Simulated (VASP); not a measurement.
# BaCuC with LDA: from relaxation to properties, part 4 of 4

What structure does BaCuC take at this level, and what are its properties? The cell is invented: it takes the structure of a Materials Project entry for BaCuGe (space group 187 there), with some of its atoms replaced by other elements, volume scaled by an estimate. It may not be a known or stable phase.

VASP 6.6.1, plane waves and PAW; the level of theory is named at each step.

Still holding for the runs below: This run has no spin polarisation. Its electron count is odd, so without a moment it is a metal by construction. The k-mesh is coarse for a metal.

So far. Step 5 (Bands along the symmetry lines (LDA)): Of the bands kept, 2 cross the Fermi level on this path. Step 6 (Total and projected DOS (LDA)): The finer mesh and the other smearing move the Fermi level by -0.02 eV from the 9×9×6 run, a small shift, which tests the Fermi level alone. Of the states within 0.3 eV of the Fermi level, the largest shares in the PAW spheres are C p 23 %, Cu d 20 % and Ba d 8 %. The rest lies in smaller channels or between the spheres.

### 8. Bands along the symmetry lines (HSE06)

This step: HSE06; plane waves and PAW (Ba_sv, Cu, C); invented cell (VASP 6.6.1).

HSE06 mixes in a quarter of exact exchange at short range, at far higher cost; in semiconductors this cures much of the gap error, while metals seldom gain.

INCAR reads:

```
SYSTEM = BaCuC
PREC = Accurate
ENCUT = 520
EDIFF = 1E-06
NELM = 100
ISMEAR = -1
SIGMA = 0.05
LREAL = .FALSE.
ALGO = Normal
LHFCALC = .TRUE.
AEXX = 0.25
GGA = PE
HFSCREEN = 0.2
LASPH = .TRUE.
NBANDS = 18
PRECFOCK = Fast
LORBIT = 11
LWAVE = .FALSE.
LCHARG = .FALSE.
```

POSCAR reads:

```
BaCuC
1.0
    3.5817442111      0.0000000728      0.0000000000
   -1.7908724653      3.1018815743      0.0000000000
    0.0000000000      0.0000000000      4.5716183506
Ba Cu C
1 1 1
Direct
    0.0000000000      0.0000000000      0.0000000000
    0.3333333300      0.6666666700      0.5000000000
    0.6666666700      0.3333333300      0.5000000000
```

KPOINTS reads:

```
Automatic mesh
0
Gamma
5 5 3
0 0 0
```

KPOINTS_OPT reads:

```
Line mode
6
Line-mode
Reciprocal
  0.00000000   0.00000000   0.00000000 GAMMA
  0.50000000   0.00000000   0.00000000 M

  0.50000000   0.00000000   0.00000000 M
  0.33333333   0.33333333   0.00000000 K

  0.33333333   0.33333333   0.00000000 K
  0.00000000   0.00000000   0.00000000 GAMMA

  0.00000000   0.00000000   0.00000000 GAMMA
  0.00000000   0.00000000   0.50000000 A

  0.00000000   0.00000000   0.50000000 A
  0.50000000   0.00000000   0.50000000 L

  0.50000000   0.00000000   0.50000000 L
  0.33333333   0.33333333   0.50000000 H

  0.33333333   0.33333333   0.50000000 H
  0.00000000   0.00000000   0.50000000 A

  0.50000000   0.00000000   0.50000000 L
  0.50000000   0.00000000   0.00000000 M

  0.33333333   0.33333333   0.00000000 K
  0.33333333   0.33333333   0.50000000 H
```

Potentials, in the order of the species: Ba_sv, Cu and C (LDA family, release 64).

The run starts from files that an earlier step left in the folder.

Started as:

```bash
> mpirun -np 1 vasp_std
```

The log of the run:

```text
[banner, memory and clock lines left out]
running    1 mpi-ranks, on    1 nodes
 distrk:  each k-point on    1 cores,    1 groups
 distr:  one band on    1 cores,    1 groups

 POSCAR found type information on POSCAR BaCuC
 POSCAR found :  3 types and       3 ions
 [... a notice as in an earlier step ...]

 LDA part: xc-table for (Slater+PW92), standard interpolation
 found WAVECAR, reading the header
 POSCAR, INCAR and KPOINTS ok, starting setup
 FFT: planning ... GRIDC
 FFT: planning ... GRID_SOFT
 FFT: planning ... GRID
 reading WAVECAR
 the WAVECAR file was read successfully
 initial charge from wavefunction
 entering main loop
       N       E                     dE             d eps       ncg     rms          rms(c)
DAV:   1    -0.136102259136E+02   -0.13610E+02   -0.16237E+00   636   0.337E+01    0.279E+00
DAV:   2    -0.134803802153E+02    0.12985E+00   -0.15429E+00   404   0.353E+01    0.151E+00
DAV:   3    -0.134639493769E+02    0.16431E-01   -0.31267E-01   394   0.179E+01    0.603E-01
DAV:   4    -0.134654146790E+02   -0.14653E-02   -0.34444E-02   568   0.422E+00    0.263E-01
DAV:   5    -0.134653036353E+02    0.11104E-03   -0.26734E-03   558   0.432E-01    0.133E-01
DAV:   6    -0.134650864245E+02    0.21721E-03   -0.97531E-04   498   0.702E-01    0.788E-02
DAV:   7    -0.134650363461E+02    0.50078E-04   -0.21135E-04   542   0.354E-01    0.381E-02
DAV:   8    -0.134650283065E+02    0.80397E-05   -0.48718E-05   554   0.110E-01    0.220E-02
DAV:   9    -0.134650277737E+02    0.53274E-06   -0.82921E-06   434   0.204E-02
   1 F= -.13465028E+02 E0= -.13456671E+02  d E =-.167126E-01
 Start KPOINTS_OPT (optional k-point list driver)
k-point batch [1-10\54]
       N       E                     dE             ncg
DAV:   1     0.123527682614E+04   -0.42521E+04      360
DAV:   2    -0.765822851072E+03   -0.20011E+04      392
DAV:   3    -0.952448507438E+03   -0.18663E+03      470
DAV:   4    -0.963001952880E+03   -0.10553E+02      566
DAV:   5    -0.963278745066E+03   -0.27679E+00      520
DAV:   6    -0.963284906366E+03   -0.61613E-02      576
DAV:   7    -0.963285050331E+03   -0.14397E-03      528
DAV:   8    -0.963285052980E+03   -0.26497E-05      432
DAV:   9    -0.963285053148E+03   -0.16794E-06      374
[...]
k-point batch [51-54\54]
       N       E                     dE             ncg
DAV:   1     0.579879599842E+04   -0.37511E+04      144
DAV:   2     0.502154925977E+04   -0.77725E+03      144
DAV:   3     0.494504902766E+04   -0.76500E+02      188
DAV:   4     0.494136932597E+04   -0.36797E+01      222
DAV:   5     0.494128821268E+04   -0.81113E-01      200
DAV:   6     0.494128636619E+04   -0.18465E-02      248
DAV:   7     0.494128631700E+04   -0.49189E-04      216
DAV:   8     0.494128631579E+04   -0.12104E-05      224
DAV:   9     0.494128631571E+04   -0.87714E-07      176
```

The job ended after 55 min (1 MPI rank of AMD EPYC 7R43, shared host; peak memory 0.28 GiB).

OUTCAR, selected parts (step 8):

```text
   k-points           NKPTS =     10   k-points in BZ     NKDIM =     75   number of bands    NBANDS=     18

   NELECT =      25.0000    total number of electrons

  exchange ACFDT corr.  =         0.00000000  see jH, gK, PRB 81, 115126

 E-fermi :   4.8663

 k-point     1 :       0.0000    0.0000    0.0000
  band No.  band energies     occupation
    ...
      7      -0.2561      2.00000
      8       0.4739      2.00000
      9       0.5923      2.00000
     10       0.5923      2.00000
     11       4.4440      1.99957
     12       6.0369      0.00000
     13       6.5421      0.00000
     14       6.5421      0.00000
     15       8.9961      0.00000
     16      10.0899      0.00000
    ...

 POSITION                                       TOTAL-FORCE (eV/Angst)
 -----------------------------------------------------------------------------------
      0.00000      0.00000      0.00000         0.000000     -0.000000      0.000000
     -0.00000      2.06792      2.28581         0.000000      0.000000      0.000000
      1.79087      1.03396      2.28581        -0.000000     -0.000000      0.000000
 -----------------------------------------------------------------------------------
    total drift:                               -0.000116      0.000029      0.000001

  FREE ENERGIE OF THE ION-ELECTRON SYSTEM (eV)
  ---------------------------------------------------
  free  energy   TOTEN  =       -13.4650277737 eV

  energy  without entropy=      -13.4483151475  energy(sigma->0) =      -13.45667146

[... 7 parts as in an earlier step ...]

[... 9 further parts left out ...]
```

The k-mesh is coarse for exact exchange; levels may shift by about 0.1 eV on a finer one.

Numbers from this step:

```yaml
scf_cycles: 9
free_energy_toten: -13.47 eV
energy_at_zero_smearing: -13.46 eV
fermi_energy: 4.866 eV
```

Electronic bands along the path, in eV, zero at the Fermi level; # counts the bands kept:

```csv
point,#5,#6,#7,#8,#9,#10,#11
Γ,-4.27,-0.42,1.17,1.68,1.68,4.13,5.22
0.40 of the way,-4.20,-0.92,-0.36,1.30,2.04,4.24,5.89
M,-4.09,-3.22,-1.34,0.02,1.02,4.16,6.45
0.40 of the way,-4.04,-3.17,-1.12,-0.91,1.84,3.01,6.86
K,-3.19,-3.13,-2.88,-0.50,1.44,4.31,4.63
0.60 of the way,-4.16,-1.00,-0.60,0.82,2.48,3.68,5.55
Γ,-4.27,-0.42,1.17,1.68,1.68,4.13,5.22
0.40 of the way,-4.27,-1.43,1.75,1.88,1.88,4.67,4.80
A,-3.87,-3.10,2.42,2.42,2.48,4.11,4.11
0.40 of the way,-3.88,-1.76,0.00,1.04,1.98,4.10,5.33
L,-3.66,-3.54,-1.03,-0.97,1.96,4.93,6.56
0.40 of the way,-3.82,-3.48,-1.20,-0.63,2.15,5.23,6.61
H,-4.10,-3.31,-1.62,-0.01,2.87,5.73,6.70
0.60 of the way,-3.89,-1.44,-0.49,0.63,1.92,3.95,5.51
A,-3.87,-3.10,2.42,2.42,2.48,4.11,4.11
jump to L,-3.66,-3.54,-1.03,-0.97,1.96,4.93,6.56
0.40 of the way,-3.75,-3.52,-0.65,-0.59,0.98,4.34,7.63
M,-4.09,-3.22,-1.34,0.02,1.02,4.16,6.45
jump to K,-3.19,-3.13,-2.88,-0.50,1.44,4.31,4.63
0.40 of the way,-3.52,-3.19,-2.66,-0.35,2.21,4.79,4.94
H,-4.10,-3.31,-1.62,-0.01,2.87,5.73,6.70
```

Of the projections kept (Ba, Cu, C), the largest for each band there; the rest of the weight can lie on other orbitals:

```csv
point,#5,#6,#7,#8,#9,#10,#11
Γ,Cu 0.99,C 0.64,Ba 0.80,Cu 0.41,Cu 0.41,C 0.40,Ba 0.66
M,Cu 0.96,Cu 0.85,Cu 0.45,C 0.55,Ba 0.75,C 0.36,Ba 0.90
K,C 0.49,Cu 0.96,Cu 0.63,Cu 0.45,Ba 0.70,Ba 0.74,Ba 0.95
Γ,Cu 0.99,C 0.64,Ba 0.80,Cu 0.41,Cu 0.41,C 0.40,Ba 0.66
A,Cu 0.96,C 0.45,C 0.50,C 0.50,Ba 0.79,Ba 0.95,Ba 0.95
L,Cu 0.70,Cu 0.90,Ba 0.50,C 0.43,Ba 0.45,Ba 0.47,Ba 0.83
```

There is no gap at this level.

### 9. Bands along the symmetry lines (LDA + SOC)

This step: LDA, spin-orbit coupling; plane waves and PAW (Ba_sv, Cu, C); invented cell (VASP 6.6.1).

Levels along the symmetry lines show where the bands peak and cross; KPOINTS_OPT computes them in the converged potential. Spin-orbit coupling needs spinors and the noncollinear program, where each band holds one electron.

INCAR reads:

```
SYSTEM = BaCuC
PREC = Accurate
ENCUT = 520
EDIFF = 1E-06
NELM = 100
ISMEAR = -1
SIGMA = 0.05
LREAL = .FALSE.
ALGO = Normal
GGA = CA
LNONCOLLINEAR = .TRUE.
MAGMOM = 0 0 0 0 0 0 0 0 0
NBANDS = 36
GGA_COMPAT = .FALSE.
LASPH = .TRUE.
LSORBIT = .TRUE.
LMAXMIX = 4
LORBIT = 11
LWAVE = .FALSE.
LCHARG = .FALSE.
```

POSCAR is that of step 8.

KPOINTS reads:

```
Automatic mesh
0
Gamma
7 7 5
0 0 0
```

Edit KPOINTS_OPT of step 8 so:

```diff
@@ -1,3 +1,3 @@
 Line mode
-6
+16
 Line-mode
```

Started as:

```bash
> mpirun -np 1 vasp_ncl
```

The log of the run:

```text
[... set-up lines as in an earlier step ...]
 entering main loop
       N       E                     dE             d eps       ncg     rms          rms(c)
DAV:   1     0.235306388459E+03    0.23531E+03   -0.10928E+04  2592   0.168E+03
DAV:   2     0.120258161026E+02   -0.22328E+03   -0.20984E+03  2700   0.385E+02
DAV:   3    -0.175715431606E+02   -0.29597E+02   -0.27291E+02  3580   0.147E+02
DAV:   4    -0.199665988038E+02   -0.23951E+01   -0.23608E+01  4464   0.373E+01
DAV:   5    -0.200185545333E+02   -0.51956E-01   -0.51845E-01  3716   0.537E+00    0.209E+01
DAV:   6    -0.248912059216E+02   -0.48727E+01   -0.87147E+01  3700   0.272E+02    0.172E+01
DAV:   7    -0.159401143742E+02    0.89511E+01   -0.25691E+01  3608   0.181E+02    0.645E+00
DAV:   8    -0.153931119388E+02    0.54700E+00   -0.67575E+00  4064   0.543E+01    0.289E+00
DAV:   9    -0.154369477881E+02   -0.43836E-01   -0.11542E+00  4128   0.214E+01    0.119E+00
DAV:  10    -0.154223898222E+02    0.14558E-01   -0.15844E-01  3872   0.120E+01    0.530E-01
DAV:  11    -0.154196833179E+02    0.27065E-02   -0.25477E-02  4328   0.355E+00    0.126E-01
DAV:  12    -0.154199758004E+02   -0.29248E-03   -0.38809E-03  4488   0.114E+00    0.135E-01
DAV:  13    -0.154196776067E+02    0.29819E-03   -0.10907E-03  4236   0.888E-01    0.340E-02
DAV:  14    -0.154196945370E+02   -0.16930E-04   -0.23494E-04  4120   0.152E-01    0.273E-02
DAV:  15    -0.154196841921E+02    0.10345E-04   -0.24037E-05  3956   0.112E-01    0.146E-02
DAV:  16    -0.154196811886E+02    0.30035E-05   -0.96574E-06  4256   0.595E-02    0.223E-03
DAV:  17    -0.154196812136E+02   -0.25019E-07   -0.12031E-06  2184   0.158E-02
   1 F= -.15419681E+02 E0= -.15414350E+02  d E =-.106616E-01  mag=    -0.0000     0.0000    -0.0000
 Start KPOINTS_OPT (optional k-point list driver)
k-point batch [1-36\144]
       N       E                     dE             ncg
DAV:   1     0.640940340404E+04   -0.16122E+05     2592
DAV:   2    -0.141249898429E+04   -0.78219E+04     2736
DAV:   3    -0.242861474854E+04   -0.10161E+04     3244
DAV:   4    -0.250581775899E+04   -0.77203E+02     4376
DAV:   5    -0.250764602726E+04   -0.18283E+01     3592
DAV:   6    -0.250773751715E+04   -0.91490E-01     4284
DAV:   7    -0.250773931989E+04   -0.18027E-02     3672
DAV:   8    -0.250773936668E+04   -0.46791E-04     3776
DAV:   9    -0.250773936769E+04   -0.10104E-05     2496
DAV:  10    -0.250773936781E+04   -0.11889E-06     2000
[...]
k-point batch [109-144\144]
       N       E                     dE             ncg
DAV:   1     0.631879927539E+04   -0.24007E+05     2592
DAV:   2    -0.146288225442E+04   -0.77817E+04     2704
DAV:   3    -0.247723412559E+04   -0.10144E+04     3324
DAV:   4    -0.254854628669E+04   -0.71312E+02     4216
DAV:   5    -0.255090996297E+04   -0.23637E+01     3904
DAV:   6    -0.255097657824E+04   -0.66615E-01     4012
DAV:   7    -0.255097919035E+04   -0.26121E-02     4016
DAV:   8    -0.255097922635E+04   -0.35994E-04     3692
DAV:   9    -0.255097922743E+04   -0.10814E-05     2480
DAV:  10    -0.255097922757E+04   -0.14006E-06     1964
```

Wall time 8 min (1 MPI rank); peak memory 0.32 GiB.

Parts of OUTCAR (step 9):

```text
   k-points           NKPTS =     36   k-points in BZ     NKDIM =     36   number of bands    NBANDS=     36

   NELECT =      25.0000    total number of electrons

 E-fermi :   4.9981

 k-point     1 :       0.0000    0.0000    0.0000
  band No.  band energies     occupation
    ...
     18       1.7308      1.00000
     19       1.8107      1.00000
     20       1.8107      1.00000
     21       4.6669      0.99867
     22       4.6669      0.99867
     23       5.4307      0.00017
     24       5.4307      0.00017
     25       6.0472      0.00000
     26       6.0472      0.00000
     27       6.1173      0.00000
    ...

  Total       -0.1854726     -0.1854727      0.1659949      0.0000000     -0.0000000      0.0000000
  in kB       -5.8506036     -5.8506041      5.2361907      0.0000006     -0.0000000      0.0000000
  external PRESSURE =      -2.1550057 kB  Pullay stress =       0.0000000 kB

  FREE ENERGIE OF THE ION-ELECTRON SYSTEM (eV)
  ---------------------------------------------------
  free  energy   TOTEN  =       -15.4196812136 eV

  energy  without entropy=      -15.4090196535  energy(sigma->0) =      -15.41435043

 Spin-Orbit-Coupling matrix elements
 Ion:    1  E_soc:     -0.4272800
 Ion:    2  E_soc:     -0.0135843
 Ion:    3  E_soc:     -0.0000334

 magnetization (x)
# of ion       s       p       d       tot
------------------------------------------
    1        0.000  -0.000  -0.000  -0.000
    2        0.000   0.000   0.000   0.000
    3        0.000   0.000   0.000   0.000
--------------------------------------------------
tot          0.000   0.000  -0.000   0.000

 magnetization (y)
# of ion       s       p       d       tot
------------------------------------------
    1        0.000  -0.000  -0.000  -0.000
    2       -0.000   0.000   0.000   0.000
    3        0.000   0.000   0.000   0.000
--------------------------------------------------
tot          0.000   0.000  -0.000   0.000

 magnetization (z)
# of ion       s       p       d       tot
------------------------------------------
    1        0.000   0.000  -0.000  -0.000
    2        0.000   0.000   0.000   0.000
    3       -0.000   0.000   0.000  -0.000
--------------------------------------------------
tot         -0.000   0.000   0.000   0.000

[... 7 parts as in an earlier step ...]

[... 10 further parts left out ...]
```

Numbers from this step:

| Property | Result |
| --- | --- |
| SCF cycles | 17 |
| bands | 36 |
| irreducible k-points | 36 |
| free energy (TOTEN) | -15.42 eV |
| energy at zero smearing | -15.41 eV |
| Fermi energy | 4.998 eV |
| pressure | -0.2155 GPa |

On-site spin-orbit energy by atom:

```csv
atom,on-site spin-orbit energy (eV)
Ba1,-0.427
Cu2,-0.014
C3,0.000
```

Electronic bands along the path, in eV, zero at the Fermi level; # counts the bands kept:

```csv
point,#15,#16,#17,#18,#19,#20,#21,#22
Γ,0.43,0.43,1.05,1.05,1.12,1.12,3.14,3.14
0.47 of the way,-0.89,-0.89,0.69,0.69,1.27,1.27,3.52,3.52
M,-1.16,-1.16,-0.24,-0.24,0.38,0.38,3.30,3.30
0.47 of the way,-1.25,-1.20,-0.91,-0.88,1.36,1.36,2.02,2.05
K,-2.58,-2.38,-0.32,-0.29,0.72,0.75,3.34,3.43
0.53 of the way,-0.96,-0.94,0.06,0.11,1.98,1.99,2.61,2.62
Γ,0.43,0.43,1.05,1.05,1.12,1.12,3.14,3.14
0.47 of the way,1.10,1.10,1.29,1.30,1.36,1.36,3.68,3.71
A,1.62,1.62,1.71,1.71,1.76,1.76,3.19,3.19
0.47 of the way,-0.75,-0.75,0.32,0.32,1.07,1.07,3.50,3.50
L,-1.08,-1.08,-1.05,-1.05,1.39,1.39,3.99,3.99
0.47 of the way,-1.30,-1.26,-0.52,-0.48,1.48,1.63,4.34,4.36
H,-1.60,-1.57,0.02,0.15,1.90,2.23,4.78,4.86
0.53 of the way,-0.93,-0.92,-0.08,0.00,1.01,1.08,3.27,3.28
A,1.62,1.62,1.71,1.71,1.76,1.76,3.19,3.19
jump to L,-1.08,-1.08,-1.05,-1.05,1.39,1.39,3.99,3.99
0.47 of the way,-0.72,-0.71,-0.54,-0.48,0.21,0.22,3.32,3.34
M,-1.16,-1.16,-0.24,-0.24,0.38,0.38,3.30,3.30
jump to K,-2.58,-2.38,-0.32,-0.29,0.72,0.75,3.34,3.43
0.47 of the way,-2.39,-2.33,-0.17,-0.13,1.48,1.71,4.02,4.04
H,-1.60,-1.57,0.02,0.15,1.90,2.23,4.78,4.86
```

Of the projections kept (Ba, Cu, C), the largest for each band there; the rest of the weight can lie on other orbitals:

```csv
point,#15,#16,#17,#18,#19,#20,#21,#22
Γ,Ba 0.75,Ba 0.75,Cu 0.42,Cu 0.42,Cu 0.44,Cu 0.44,C 0.42,C 0.42
M,Cu 0.54,Cu 0.54,C 0.53,C 0.53,Ba 0.68,Ba 0.68,C 0.40,C 0.40
K,Cu 0.96,Cu 0.96,Cu 0.51,Cu 0.53,Ba 0.69,Ba 0.68,Ba 0.69,Ba 0.72
Γ,Ba 0.75,Ba 0.75,Cu 0.42,Cu 0.42,Cu 0.44,Cu 0.44,C 0.42,C 0.42
A,Ba 0.76,Ba 0.76,C 0.50,C 0.50,Cu 0.51,Cu 0.51,Ba 0.93,Ba 0.93
L,Cu 0.38,Cu 0.38,Cu 0.40,Cu 0.40,C 0.43,C 0.43,Ba 0.43,Ba 0.43
```

There is no gap at this level.

Of the bands kept, 4 cross the Fermi level on this path (spinor bands, one electron each).

### 10. What came out

```
relaxed volume                            : 16.93 Å³/atom
relaxed conventional cell a, b, c         : 3.582, 3.582, 4.572 Å; angles 90.0, 90.0, 120.0°
space group after relaxing, within 0.02 Å : P-6m2 (No. 187)
band gap                                  : none, a metal
DOS at the Fermi level                    : 1.69 states/eV/cell
band gap (HSE06)                          : none, a metal
band gap (LDA + SOC)                      : none, a metal
```

With LDA, BaCuC relaxes to 16.93 Å³/atom in space group P-6m2 (held by the symmetry of the run) and comes out as a metal. Bands along the symmetry lines (LDA): Of the bands kept, 2 cross the Fermi level on this path. Bands along the symmetry lines (HSE06): Of the bands kept, 2 cross the Fermi level on this path. Bands along the symmetry lines (LDA + SOC): Of the bands kept, 4 cross the Fermi level on this path (spinor bands, one electron each). The other levels ran on the cell relaxed with LDA, and without spin-orbit coupling unless named. The k-sampling is coarse for a metal, so the Fermi level, pressures and the shape of the cell carry errors. With an odd electron count and no spin the cell is a metal by construction. No search among competing phases was made. All values are for a static lattice at zero temperature.

[Lines on the potential files, build, host, timing and source positions are cut from VASP's logs without a mark.]

[Logs are printed without paths, hosts, clocks, repeated set-up lines and the standing remarks that a program may print on its own settings, such as how far it seeks lower states.]

[Hosts, paths, dates, database ids (printed as entryN), source tags and the programs' standing remarks are cut or masked in the printed files.]

[A measured line is paired with the nearest computed mode of its activity, which favours agreement.]

[In band tables of VASP the shares of atoms and orbitals are scaled to a sum of 1 inside the atoms' spheres.]
